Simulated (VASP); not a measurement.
An input for VASP 6.6.1 (PrHo):

Contents of run.py:

```python
from ase.calculators.vasp import Vasp
from ase.io import read
from ase.optimize import BFGS

atoms = read('POSCAR')
atoms.set_initial_magnetic_moments([[0.095, 1.567, -2.306], [0.03, -0.02, -0.035]])
calc = Vasp(
    directory='calc',
    xc='pbe',
    pp='PBE',
    setups='recommended',
    prec='Accurate',
    encut=350,
    ediff=1e-06,
    ismear=0,
    sigma=0.1,
    lreal=False,
    lasph=True,
    nelm=150,
    algo='Normal',
    isif=2,
    lwave=False,
    lcharg=False,
    lnoncollinear=True,
    lorbit=11,
    lmaxmix=6,
    ldautype=2,
    ldauprint=1,
    ivdw=2,
    ldau_luj={'Ho': {'L': 3, 'U': 7, 'J': 0}, 'Pr': {'L': 3, 'U': 7, 'J': 0}},
    kpts=[6, 6, 4],
    gamma=True,
    nbands=22,
)
atoms.calc = calc
opt = BFGS(atoms, trajectory='relax.traj')
converged = opt.run(fmax=0.02, steps=40)
print('converged:', converged)

print('energy (eV):', atoms.get_potential_energy())
print('free energy (eV):', atoms.get_potential_energy(force_consistent=True))
print('forces (eV/A):')
print(atoms.get_forces())
print('stress (eV/A^3, Voigt):', atoms.get_stress())
print('Fermi level (eV):', calc.get_fermi_level())
print('cell (A, degrees):', atoms.cell.cellpar())
print('volume (A^3):', atoms.get_volume())
print('scaled positions:')
print(atoms.get_scaled_positions())
```

POSCAR

```
PrHo
1.0
    3.6736613688      0.0000000000      0.0000000000
   -1.8368306844      3.1814840703      0.0000000000
    0.0000000000      0.0000000000      5.8408410200
Ho Pr
1 1
Direct
    0.3338050000      0.6647430000      0.5019460000
   -0.0078830000     -0.0091240000      0.0019300000
```

Potentials or basis: VASP PAW PBE potentials, release 64 (Ho_3, Pr_3), 4f in core.

Run with:

```bash
$ python run.py
```

**Question.** How does this run end?

**Answer.** The run stopped without a result. It printed:

Output:

```text
Traceback (most recent call last):
  ...
ase.calculators.calculator.CalculationFailed: vasp in <dir> returned an error: 1 stderr is in vasp.out
```

OUTCAR:

```text
ENCUT = 350.000000
   EDIFF = 1.00e-06
   GGA = PE
   PREC = Accurate
   ISIF = 2
   ISMEAR = 0
   LORBIT = 11
   NELM = 150
   IVDW = 2
   LASPH = .TRUE.
   LNONCOLLINEAR = .TRUE.
   LREAL = .FALSE.
   ISPIN = 2
```

Among its messages:

```text
Error: missing parameters C6 for the following elements: Ho Pr. Use flag VDW_C6 or VDW_C6au to define C6 for each atomic type in POSCAR! ---->  I REFUSE TO CONTINUE WITH THIS SICK JOB ... BYE!!! <----
```

Time and hardware: the VASP run behind this (2 atoms in its input) lasted 4 s of wall time on one MPI rank of Intel Xeon Platinum 8488C (Sapphire Rapids). The host was shared with other jobs, which can slow a run.
